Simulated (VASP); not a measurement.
Here is a VASP 6.6.1 calculation.

Contents of INCAR:

```
SYSTEM = Eu2SeS
ALGO = Normal
EDIFF = 1E-7
ENCUT = 520
GGA = RP
ISIF = 2
ISMEAR = 0
ISPIN = 2
LASPH = .TRUE.
LCHARG = .TRUE.
LELF = .TRUE.
LMAXMIX = 6
LORBIT = 11
LREAL = .FALSE.
LVHAR = .TRUE.
LWAVE = .FALSE.
MAGMOM = 7 7 0 0
NBANDS = 35
NELM = 120
PREC = Accurate
SIGMA = 0.05
```

KPOINTS

```
k-points
0
G
  7 7 7
  0 0 0
```

The input POSCAR:

```
Eu2SeS
1.0
    2.1245042952      1.2265831267      6.9474477459
   -2.1245042952      1.2265831267      6.9474477459
    0.0000000000     -2.4531662534      6.9474477459
Eu Se S
2 1 1
Cartesian
    0.0000000000      0.0000000000      5.1418640185
    0.0000000000      0.0000000000     15.7004792192
    0.0000000000      0.0000000000      0.0000000000
    0.0000000000      0.0000000000     10.4211716188
```

Potentials or basis: VASP PAW PBE potentials, release 64 (Eu, Se, S).

The run is started by

```console
$ cat potpaw_PBE.64/Eu/POTCAR potpaw_PBE.64/Se/POTCAR potpaw_PBE.64/S/POTCAR > POTCAR
$ mpirun -np 1 vasp_std > vasp.out
```

Q: Estimate the largest force.

A: 0.031 eV/Å.

Q: Estimate the pressure.

A: 1.2 GPa.

Forces in eV/Å, atoms in the order of the input:
```
Eu   0.000  0.000 -0.031
Eu   0.000  0.000  0.031
Se   0.000  0.000  0.000
S    0.000  0.000  0.000
```

Caveat: the PAW data sets were made with another functional, which shifts forces and pressure a little. The state reached can hang on the start; a lower one may exist.

Timing: the RPBE single point behind this (4 atoms in its input) took 22 min of wall time on one MPI rank of Intel Xeon Platinum 8488C (Sapphire Rapids). The host was shared, so the time is rough.
